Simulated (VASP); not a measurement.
# Settings for CdSe: projections on local functions

CdSe, P6_3mc (no. 186), 4 atoms in the cell. PBE, projections on local functions; PAW potentials Cd, Se (PBE set). VASP 6.6.1.

Wanted: filling of the local functions (per spin) within 0.005.

POSCAR:
```
CdSe
1.0
    4.3000000000      0.0000000000      0.0000000000
   -2.1500000000      3.7239092363      0.0000000000
    0.0000000000      0.0000000000      7.0200000000
Cd Se
2 2
Direct
    0.6666666667      0.3333333333      0.5000000000
    0.3333333333      0.6666666667      0.0000000000
    0.6666666667      0.3333333333      0.8850000000
    0.3333333333      0.6666666667      0.3850000000
```

The series start from Cutoff ENCUT (eV): 500; k mesh: 5 × 5 × 3. Each series keeps the choices made before it, and each single choice may use up half of a tolerance. Times cover all steps of a run.

## Cutoff ENCUT (eV)

| Cutoff ENCUT (eV) | Filling of the local functions (per spin), largest deviation | Time (s) |
|---|---|---|
| 300 | 0.0252 | 6.5 |
| 400 | 0.0127 | 8.8 |
| 500 | 0.0059 | 12 |
| 700 (reference) | 0.0000 | 20 |

Chosen: 700; the next looser run is off by more than half of the tolerance, so convergence isn't shown beyond this value.

## k mesh

| k mesh | Filling of the local functions (per spin), largest deviation | Time (s) |
|---|---|---|
| 3 × 3 × 2 | 0.0069 | 15 |
| 5 × 5 × 3 | 0.0010 | 20 |
| 8 × 8 × 4 (reference) | 0.0000 | 41 |

Chosen: 5 × 5 × 3, the loosest value from which every tighter one stays within half of the tolerance.

## All choices together

| Input | Filling of the local functions (per spin), largest deviation | Time (s) |
|---|---|---|
| program defaults, k points 0.5 per Å apart (naive) | 0.0341 | 3.5 |
| chosen settings | 0.0010 | 20 |
| reference settings throughout | 0.0000 | 41 |

The chosen settings stay within the tolerance of the reference run, but the reference itself isn't shown to be converged in: Cutoff ENCUT (eV).

## The input

INCAR.step1:
```
PREC = Accurate ; ENCUT = 700
EDIFF = 1E-6 ; ISMEAR = 0
SIGMA = 0.02 ; LASPH = T
LREAL = F ; ALGO = Normal
NELM = 120 ; LWAVE = T
LCHARG = F ; NBANDS = 30
KPAR = 4 ; GGA = PE
```

INCAR.step2:
```
PREC = Accurate
ENCUT = 700
EDIFF = 1E-6
ISMEAR = 0
SIGMA = 0.02
LASPH = T
LREAL = F
ALGO = None
NELM = 1
LCHARG = F
NBANDS = 30
GGA = PE
ISTART = 1
LWAVE = F
LOCPROJ = "1 2 : s : Pr
1 2 : p : Pr
1 2 : d : Pr
3 4 : s : Pr
3 4 : p : Pr"
```

INCAR.step3:
```
PREC = Accurate
ENCUT = 700
EDIFF = 1E-6
ISMEAR = 0
SIGMA = 0.02
LASPH = T
LREAL = F
ALGO = None
NELM = 1
LCHARG = F
NBANDS = 30
GGA = PE
ISTART = 1
LWAVE = F
LOCPROJ = "1 2 : s : Hy 1 2.0
1 2 : p : Hy 1 2.0
1 2 : d : Hy 1 2.0
3 4 : s : Hy 1 2.0
3 4 : p : Hy 1 2.0"
```

KPOINTS:
```
Automatic mesh
0
Gamma
  5 5 3
  0 0 0
```

Commands (each step's output is kept before the next begins):
```
cat potpaw_PBE.64/Cd/POTCAR potpaw_PBE.64/Se/POTCAR > POTCAR
cp INCAR.step1 INCAR
mpirun -np 4 vasp_std > vasp.out
cp INCAR.step2 INCAR
mpirun -np 1 vasp_std > vasp.out
cp INCAR.step3 INCAR
mpirun -np 1 vasp_std > vasp.out
```

Limits: VASP refuses the step with PAW projectors here (LPRJ_READER: function: 3 no projector for highest valence state with L=1 on species 1), and the others go on without it; the functions overlap and don't span all filled states, so the fillings needn't add up to the electrons.

The chosen input took VASP 6.6.1 20 s on 4 cores (Intel Xeon 6975P-C (Granite Rapids)), a shared host.
